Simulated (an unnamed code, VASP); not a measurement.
# Cross-check of NiI2 between VASP and the unnamed code, part 2 of 3

Wanted: the spread between two codes on one cell, functional and k mesh.

VASP 6.6.1 and the unnamed code.

So far: The structure; the unnamed code: band structure, PBE.

## 3. VASP: band structure, PBE

Level of this step: PBE, spin-polarised from an antiferromagnetic start; plane waves and PAW (I, Ni) (VASP).

The same cell, functional, mesh and smearing now go to VASP, with its own data sets and cutoff.

Lines of VASP's logs that name or quote its potential files are left out.

Contents of INCAR:

```
SYSTEM = NiI2
PREC = Accurate
ENCUT = 350
EDIFF = 1E-06
NELM = 100
ISMEAR = 0
SIGMA = 0.03
LREAL = .FALSE.
ALGO = Normal
GGA = PE
NBANDS = 43
ISPIN = 2
MAGMOM = 0 0 0 0 1 -1
LMAXMIX = 4
LORBIT = 11
LWAVE = .FALSE.
LCHARG = .FALSE.
KPAR = 8
LASPH = .TRUE.
```

Contents of POSCAR:

```
NiI2
1.0
    1.9640000463      1.1339159554      6.6028330000
   -1.9640000463      1.1339159554      6.6028330000
    0.0000000000     -4.5356638218     13.2056660000
I Ni
4 2
Direct
    0.7395384500      0.7395384500      0.3697692250
    0.7395384500      0.7395384500      0.8697692250
    0.2604615500      0.2604615500      0.1302307750
    0.2604615500      0.2604615500      0.6302307750
    0.0000000000      0.0000000000      0.0000000000
    0.0000000000      0.0000000000      0.5000000000
```

Contents of KPOINTS:

```
Automatic mesh
0
Gamma
6 6 4
0 0 0
```

Contents of KPOINTS_OPT:

```
Line mode
8
Line-mode
Reciprocal
  0.00000000   0.00000000   0.00000000 GAMMA
  0.50000000   0.50000000   0.00000000 Y

  0.50000000   0.50000000   0.00000000 Y
 -0.25562949  -0.25562949  -1.79543934 F

 -0.25562949  -0.25562949  -1.79543934 F
  0.50000000   0.50000000   0.50000000 L

  0.50000000   0.50000000   0.50000000 L
  0.73525411   0.26474589   0.50000000 I

  0.26474589  -0.26474589   0.50000000 I1
  0.00000000   0.00000000   0.50000000 Z

  0.00000000   0.00000000   0.50000000 Z
  1.25562949   1.25562949   2.79543934 F1

  0.50000000   0.50000000   0.00000000 Y
  0.65683607   0.34316393   0.00000000 X1

  0.34316393  -0.34316393   0.00000000 X
  0.00000000   0.00000000   0.00000000 GAMMA

  0.00000000   0.00000000   0.00000000 GAMMA
  0.50000000   0.00000000   0.00000000 N

  0.50000000   0.00000000   0.50000000 M
  0.00000000   0.00000000   0.00000000 GAMMA
```

Potentials, in the order of the species: I and Ni (PBE family, release 64).

On the command line:

```console
$ mpirun -np 8 vasp_std
```

Numbers of over 12 decimals in the logs are rounded to 6 here.

What it wrote:

```text
[banner, memory and clock lines left out]
running    8 mpi-ranks, on    1 nodes
 distrk:  each k-point on    1 cores,    8 groups
 distr:  one band on    1 cores,    1 groups

 POSCAR found type information on POSCAR I Ni
 POSCAR found :  2 types and       6 ions
|                                                                             |
|           W    W    AA    RRRRR   N    N  II  N    N   GGGG   !!!           |
|           W    W   A  A   R    R  NN   N  II  NN   N  G    G  !!!           |
|           W    W  A    A  R    R  N N  N  II  N N  N  G       !!!           |
|           W WW W  AAAAAA  RRRRR   N  N N  II  N  N N  G  GGG   !            |
|           WW  WW  A    A  R   R   N   NN  II  N   NN  G    G                |
|           W    W  A    A  R    R  N    N  II  N    N   GGGG   !!!           |
|                                                                             |
|     For optimal performance we recommend to set                             |
|       NCORE = 2 up to number-of-cores-per-socket                            |
|     NCORE specifies how many cores store one orbital (NPAR=cpu/NCORE).      |
|     This setting can greatly improve the performance of VASP for DFT.       |
|     The default, NCORE=1 might be grossly inefficient on modern             |
|     multi-core architectures or massively parallel machines. Do your        |
|     Unfortunately you need to use the default for GW and RPA                |
|     calculations (for HF NCORE is supported but not extensively tested      |
|     yet).                                                                   |
|                                                                             |

 LDA part: xc-table for (Slater+PW92), standard interpolation
 POSCAR, INCAR and KPOINTS ok, starting setup
 FFT: planning ... GRIDC
 FFT: planning ... GRID_SOFT
 FFT: planning ... GRID
 WAVECAR not read
 entering main loop
       N       E                     dE             d eps       ncg     rms          rms(c)
DAV:   1     0.284399640566E+03    0.28440E+03   -0.14256E+04  8084   0.741E+02
DAV:   2     0.970084568532E+01   -0.27470E+03   -0.25214E+03  8884   0.199E+02
DAV:   3    -0.176901626236E+02   -0.27391E+02   -0.26564E+02  9934   0.726E+01
DAV:   4    -0.185721300240E+02   -0.88197E+00   -0.88014E+00 10282   0.139E+01
DAV:   5    -0.185937022163E+02   -0.21572E-01   -0.21570E-01 10631   0.228E+00    0.170E+01
DAV:   6    -0.204892013295E+02   -0.18955E+01   -0.18714E+01 10170   0.652E+01    0.256E+01
DAV:   7    -0.174995008219E+02    0.29897E+01   -0.69185E+00 10204   0.529E+01    0.676E+00
DAV:   8    -0.177334421944E+02   -0.23394E+00   -0.10526E+00 10465   0.730E+00    0.359E+00
DAV:   9    -0.176447519181E+02    0.88690E-01   -0.16952E-01  9685   0.823E+00    0.118E+00
DAV:  10    -0.176556589699E+02   -0.10907E-01   -0.32490E-02 11313   0.121E+00    0.653E-01
DAV:  11    -0.176561764520E+02   -0.51748E-03   -0.25028E-03 10543   0.866E-01    0.169E-01
DAV:  12    -0.176564420890E+02   -0.26564E-03   -0.86592E-04 11142   0.183E-01    0.722E-02
DAV:  13    -0.176565202154E+02   -0.78126E-04   -0.86524E-05  8780   0.548E-02    0.451E-02
DAV:  14    -0.176565258184E+02   -0.56030E-05   -0.11168E-05 10797   0.370E-02    0.205E-02
DAV:  15    -0.176565298254E+02   -0.40070E-05   -0.59019E-06  9902   0.169E-02    0.728E-03
DAV:  16    -0.176565310559E+02   -0.12305E-05   -0.14776E-06  7772   0.629E-03    0.274E-03
DAV:  17    -0.176565313744E+02   -0.31849E-06   -0.27204E-07  6420   0.256E-03
   1 F= -.17656531E+02 E0= -.17656531E+02  d E =-.107115E-08  mag=    -0.0000
 Start KPOINTS_OPT (optional k-point list driver)
k-point batch [1-47\80]
       N       E                     dE             ncg
DAV:   1     0.157073610580E+05   -0.81977E+04     8084
DAV:   2     0.283019115464E+04   -0.12877E+05     8796
DAV:   3     0.150265549000E+04   -0.13275E+04     9872
DAV:   4     0.146044673581E+04   -0.42209E+02    10285
DAV:   5     0.145940469616E+04   -0.10420E+01    10984
DAV:   6     0.145938295776E+04   -0.21738E-01    10462
DAV:   7     0.145938182457E+04   -0.11332E-02    11862
DAV:   8     0.145938182130E+04   -0.32692E-05     7726
DAV:   9     0.145938182103E+04   -0.27676E-06     6612
k-point batch [48-80\80]
       N       E                     dE             ncg
DAV:   1     0.192654102024E+05   -0.10300E+05     5676
DAV:   2     0.103329811248E+05   -0.89324E+04     6297
DAV:   3     0.942957688877E+04   -0.90340E+03     6933
DAV:   4     0.940128526766E+04   -0.28292E+02     7093
DAV:   5     0.940050907110E+04   -0.77620E+00     7683
DAV:   6     0.940049353714E+04   -0.15534E-01     7246
DAV:   7     0.940049282583E+04   -0.71131E-03     8224
DAV:   8     0.940049282363E+04   -0.21948E-05     5240
DAV:   9     0.940049282343E+04   -0.20153E-06     4563
```

Parts of OUTCAR (step 3):

```text
ion  position               nearest neighbor table
   1  0.740  0.740  0.370-   6 2.69   6 2.69   5 2.69
   2  0.740  0.740  0.870-   5 2.69   5 2.69   6 2.69
   3  0.260  0.260  0.130-   5 2.69   5 2.69   6 2.69
   4  0.260  0.260  0.630-   6 2.69   6 2.69   5 2.69
   5  0.000  0.000  0.000-   2 2.69   2 2.69   3 2.69   3 2.69   1 2.69   4 2.69
   6  0.000  0.000  0.500-   1 2.69   1 2.69   4 2.69   4 2.69   2 2.69   3 2.69

  LATTYP: Found a base centered monoclinic cell.
 ALAT       =    13.3989804119
 B/A-ratio  =     0.2931566412
 C/A-ratio  =     0.5077621971
 COS(beta)  =    -0.1692540657

 Subroutine GETGRP returns: Found  4 space group operations
 (whereof  4 operations were pure point group operations)

The static configuration has the point symmetry C_2h.

 Found     47 irreducible k-points:

   k-points           NKPTS =     47   k-points in BZ     NKDIM =     47   number of bands    NBANDS=     43

   dimension x,y,z NGX =    48 NGY =   48 NGZ =   90
   dimension x,y,z NGXF=    96 NGYF=   96 NGZF=  180

   ENCUT  =  350.0 eV  25.72 Ry    5.07 a.u.  10.65 10.65 21.30*2*pi/ulx,y,z

   NELECT =      48.0000    total number of electrons

 k-points in reciprocal lattice and weights: Automatic mesh
   0.00000000  0.00000000  0.00000000       0.007
   0.16666667 -0.00000000 -0.00000000       0.028
   0.33333333  0.00000000  0.00000000       0.028
   0.50000000 -0.00000000  0.00000000       0.014
   0.16666667  0.16666667  0.00000000       0.014
   0.33333333  0.16666667  0.00000000       0.028
   0.50000000  0.16666667 -0.00000000       0.028
  -0.33333333  0.16666667 -0.00000000       0.028
  -0.16666667  0.16666667  0.00000000       0.014
[...]
-0.33333333  0.33333333  0.50000000       0.014
   0.50000000  0.50000000  0.50000000       0.007

 average (electrostatic) potential at core
       1 -91.2576       2 -91.2576       3 -91.2576       4 -91.2576       5 -86.7312
       6 -86.7312

 E-fermi :   5.0050

 spin component 1
 k-point     1 :       0.0000    0.0000    0.0000
  band No.  band energies     occupation
    ...
     20       3.9682      1.00000
     21       3.9763      1.00000
     22       4.1124      1.00000
     23       4.4634      1.00000
     24       4.7619      1.00000
     25       5.6305      0.00000
     26       5.7140      0.00000
     27       8.1392      0.00000
     28       8.6361      0.00000
     29       9.0317      0.00000
    ...

 k-point     2 :       0.1667   -0.0000   -0.0000
  band No.  band energies     occupation
    ...
     20       3.6688      1.00000
     21       3.8720      1.00000
     22       3.9220      1.00000
     23       4.2373      1.00000
     24       4.5024      1.00000
     25       5.2142      0.00000
     26       5.5869      0.00000
     27       8.9674      0.00000
     28       9.3315      0.00000
     29       9.8915      0.00000
    ...

 k-point     3 :       0.3333    0.0000    0.0000
  band No.  band energies     occupation
    ...
     20       3.2911      1.00000
     21       3.6053      1.00000
     22       3.6692      1.00000
     23       4.2760      1.00000
     24       4.6052      1.00000
     25       5.2686      0.00000
     26       5.6153      0.00000
     27       8.3550      0.00000
     28       8.4941      0.00000
     29      10.2577      0.00000
    ...

 k-point     4 :       0.5000   -0.0000    0.0000
  band No.  band energies     occupation
    ...
     20       3.2066      1.00000
     21       3.3753      1.00000
     22       3.5257      1.00000
     23       4.4671      1.00000
     24       4.7094      1.00000
     25       5.5919      0.00000
     26       5.6816      0.00000
     27       7.4192      0.00000
     28       8.1554      0.00000
     29       9.5379      0.00000
    ...

 k-point     5 :       0.1667    0.1667    0.0000
  band No.  band energies     occupation
    ...
     20       3.6991      1.00000
     21       3.8432      1.00000
     22       3.8530      1.00000
     23       4.2027      1.00000
     24       4.7140      1.00000
     25       5.2445      0.00000
     26       5.6904      0.00000
     27       8.4191      0.00000
     28       9.2674      0.00000
     29       9.8400      0.00000
    ...

 k-point     6 :       0.3333    0.1667    0.0000
  band No.  band energies     occupation
    ...
     20       3.6074      1.00000
     21       3.7076      1.00000
     22       3.8159      1.00000
     23       4.2342      1.00000
     24       4.3647      1.00000
     25       5.3042      0.00000
     26       5.4205      0.00000
     27       9.2167      0.00000
     28       9.3560      0.00000
     29      10.3005      0.00000
    ...

  Total        2.3652421      2.1569467      3.4479910      0.0000000     -0.0289563      0.0000000
  in kB       21.4759440     19.5846617     31.3070961      0.0000000     -0.2629181      0.0000000
  external PRESSURE =      24.1225673 kB  Pullay stress =       0.0000000 kB

  energy-cutoff  :      350.00
  volume of cell :      176.45
      direct lattice vectors                 reciprocal lattice vectors
     1.964000046  1.133915955  6.602833000     0.254582479  0.146983263  0.050483381
    -1.964000046  1.133915955  6.602833000    -0.254582479  0.146983263  0.050483381
     0.000000000 -4.535663822 13.205666000     0.000000000 -0.146983263  0.025241690

 POSITION                                       TOTAL-FORCE (eV/Angst)
 -----------------------------------------------------------------------------------
      0.00000     -0.00000     14.64915         0.000000      0.000417      0.540801
      0.00000     -2.26783     21.25198         0.000000      0.000417      0.540801
      0.00000     -0.00000      5.15935         0.000000     -0.000417     -0.540801
      0.00000     -2.26783     11.76219         0.000000     -0.000417     -0.540801
      0.00000      0.00000      0.00000         0.000000      0.000000      0.000000
      0.00000     -2.26783      6.60283         0.000000      0.000000      0.000000
 -----------------------------------------------------------------------------------
    total drift:                               -0.000000     -0.000000     -0.000000

  FREE ENERGIE OF THE ION-ELECTRON SYSTEM (eV)
  ---------------------------------------------------
  free  energy   TOTEN  =       -17.6565313744 eV

  energy  without entropy=      -17.6565313733  energy(sigma->0) =      -17.65653137

 total charge
# of ion       s       p       d       tot
------------------------------------------
    1        1.516   2.745   0.036   4.297
    2        1.516   2.745   0.036   4.297
    3        1.516   2.745   0.036   4.297
    4        1.516   2.745   0.036   4.297
    5        0.353   0.359   8.281   8.993
    6        0.353   0.359   8.281   8.993
--------------------------------------------------
tot          6.771  11.698  16.706  35.175

 magnetization (x)
# of ion       s       p       d       tot
------------------------------------------
    1       -0.005  -0.078  -0.001  -0.084
    2        0.005   0.078   0.001   0.084
    3        0.005   0.078   0.001   0.084
    4       -0.005  -0.078  -0.001  -0.084
    5        0.002  -0.000   1.175   1.177
    6       -0.002   0.000  -1.175  -1.177
--------------------------------------------------
tot          0.000   0.000   0.000   0.000

[... 1 further part left out ...]
```

The magnetic state follows from one typed start and may not be the lowest. The path was typed for another setting of this lattice: F, F1, X, X1 and Y lie outside the first zone, so these labels don't mark the standard points and true extrema may be missed.

## 4. Side by side

Known differences besides the PAW data sets themselves: the data sets hold 104 valence electrons in the unnamed code (default PAW (the set named soft_2) files) and 48 in VASP; the cutoff is 420 eV in the unnamed code and 350 eV in VASP; site moments are counted in spheres of each program's own size. Total energies have different zeros and are not compared.

Compared:

```
          quantity  unnamed  VASP  difference
    pressure (GPa)    2.52   2.41       +0.11
moment on Ni6 (μB)   -1.20  -1.18       -0.03
moment on Ni5 (μB)    1.20   1.18       +0.03
 moment on I1 (μB)   -0.07  -0.08       +0.01
 moment on I2 (μB)    0.07   0.08       -0.01
 moment on I4 (μB)   -0.07  -0.08       +0.01
 moment on I3 (μB)    0.07   0.08       -0.01
```

Forces (eV/Å; atoms numbered as in POSCAR):

```
atom       unnamed x, y, z          VASP x, y, z
  I1   0.000, 0.000, 0.545   0.000, 0.000, 0.541
  I2   0.000, 0.000, 0.545   0.000, 0.000, 0.541
  I3  0.000, 0.000, -0.545  0.000, 0.000, -0.541
  I4  0.000, 0.000, -0.545  0.000, 0.000, -0.541
 Ni5   0.000, 0.000, 0.000   0.000, 0.000, 0.000
 Ni6   0.000, 0.000, 0.000   0.000, 0.000, 0.000
```

The forces differ by 1.8 meV/Å r.m.s., which is 0.7 % of the r.m.s. force of 0.25 eV/Å (both taken over all components). The unnamed code's pressure holds a Pulay correction of 0.03 GPa; VASP's holds none.

## 5. The unnamed code: band structure, r2SCAN

Levels along a path test the potential and the projectors away from the mesh points.

Contents of input.yaml:

```yaml
crystal:
  lattice:
    - [1.9640000463, 1.1339159554, 6.602833]
    - [-1.9640000463, 1.1339159554, 6.602833]
    - [0.0, -4.5356638218, 13.205666]
  atoms:
    - { symbol: I, position: [0.73953845, 0.73953845, 0.369769225] }
    - { symbol: I, position: [0.73953845, 0.73953845, 0.869769225] }
    - { symbol: I, position: [0.26046155, 0.26046155, 0.130230775] }
    - { symbol: I, position: [0.26046155, 0.26046155, 0.630230775] }
    - { symbol: Ni, position: [0.0, 0.0, 0.0], spin: 1.0 }
    - { symbol: Ni, position: [0.0, 0.0, 0.5], spin: -1.0 }
hamiltonian:
  xc: r2scan
  pseudopotentials: { kind: paw }
magnetization:
  spin_polarized: true
kpoints:
  mp_grid: { grid: [6, 6, 4] }
  band_path:
    path:
      - [0.0, 0.0, 0.0]
      - [0.14286, 0.14286, 0.0]
      - [0.35714, 0.35714, 0.0]
      - [0.5, 0.5, 0.0]
      - [0.28411, 0.28411, -0.51298]
      - [-0.03974, -0.03974, -1.28246]
      - [-0.25563, -0.25563, -1.79544]
      - [0.06821, 0.06821, -0.81168]
      - [0.28411, 0.28411, -0.15584]
      - [0.5, 0.5, 0.5]
      - [0.60082, 0.39918, 0.5]
      - [0.66804, 0.33196, 0.5]
      - [0.26475, -0.26475, 0.5]
      - [0.15128, -0.15128, 0.5]
      - [0.03782, -0.03782, 0.5]
      - [0.0, 0.0, 0.5]
      - [0.53813, 0.53813, 1.48376]
      - [1.07625, 1.07625, 2.46752]
      - [0.52241, 0.47759, 0.0]
      - [0.56722, 0.43278, 0.0]
      - [0.63443, 0.36557, 0.0]
      - [0.29414, -0.29414, 0.0]
      - [0.19609, -0.19609, 0.0]
      - [0.04902, -0.04902, 0.0]
      - [0.07143, 0.0, 0.0]
      - [0.28571, 0.0, 0.0]
      - [0.42857, 0.0, 0.0]
      - [0.42857, 0.0, 0.42857]
      - [0.21429, 0.0, 0.21429]
      - [0.0, 0.0, 0.0]
    npoints: 1
scf:
  occupations: { method: gaussian, width: 0.03 }
  n_extra_bands: 12
output:
  forces: true
  stress: true
  eigenvalues: true
```

On the command line:

```console
$ dft run input.yaml --threads 4 --pin off --max-ram 9216MiB --backend cpu --events-out ev --progress --plain --runs-dir out
```

What it wrote:

```text
[...]
k-point 1 ↑: bands = [... 48 lower, 6.8384, 7.0179, 7.2112, 7.5284, 8.9848, 9.2715, 11.6812, 12.9453, ... 8 higher]
  k-point 2 ↑: bands = [... 48 lower, 6.5202, 6.7351, 7.2268, 7.5045, 8.8575, 9.2528, 12.2071, 12.3085, ... 8 higher]
  k-point 46 ↓: bands = [... 48 lower, 6.4556, 6.5192, 6.8305, 7.6620, 8.8185, 9.3731, 12.0212, 12.1270, ... 8 higher]
[key lines of the parts left out:]
SCF converged after 21 iterations
Magnetization: 0.0000 μB (52.0000 up, 52.0000 down)
Free energy (F): -41804.520454 eV
Fermi energy:    8.225625 eV
P = ⅓ Tr σ = 3.1082 GPa (31.082 kbar)
```

It took 59 s on 4 threads of Arm Neoverse V1, shared host; peak memory 1.5 GiB.

[end of part 2 of 3]

[Lines on the potential files, build, host, timing and source positions are cut from VASP's logs without a mark.]

[Logs are printed without paths, hosts, clocks, repeated set-up lines and the standing remarks that a program may print on its own settings, such as how far it seeks lower states.]

[Hosts, paths, dates, database ids (printed as entryN), source tags and the programs' standing remarks are cut or masked in the printed files.]
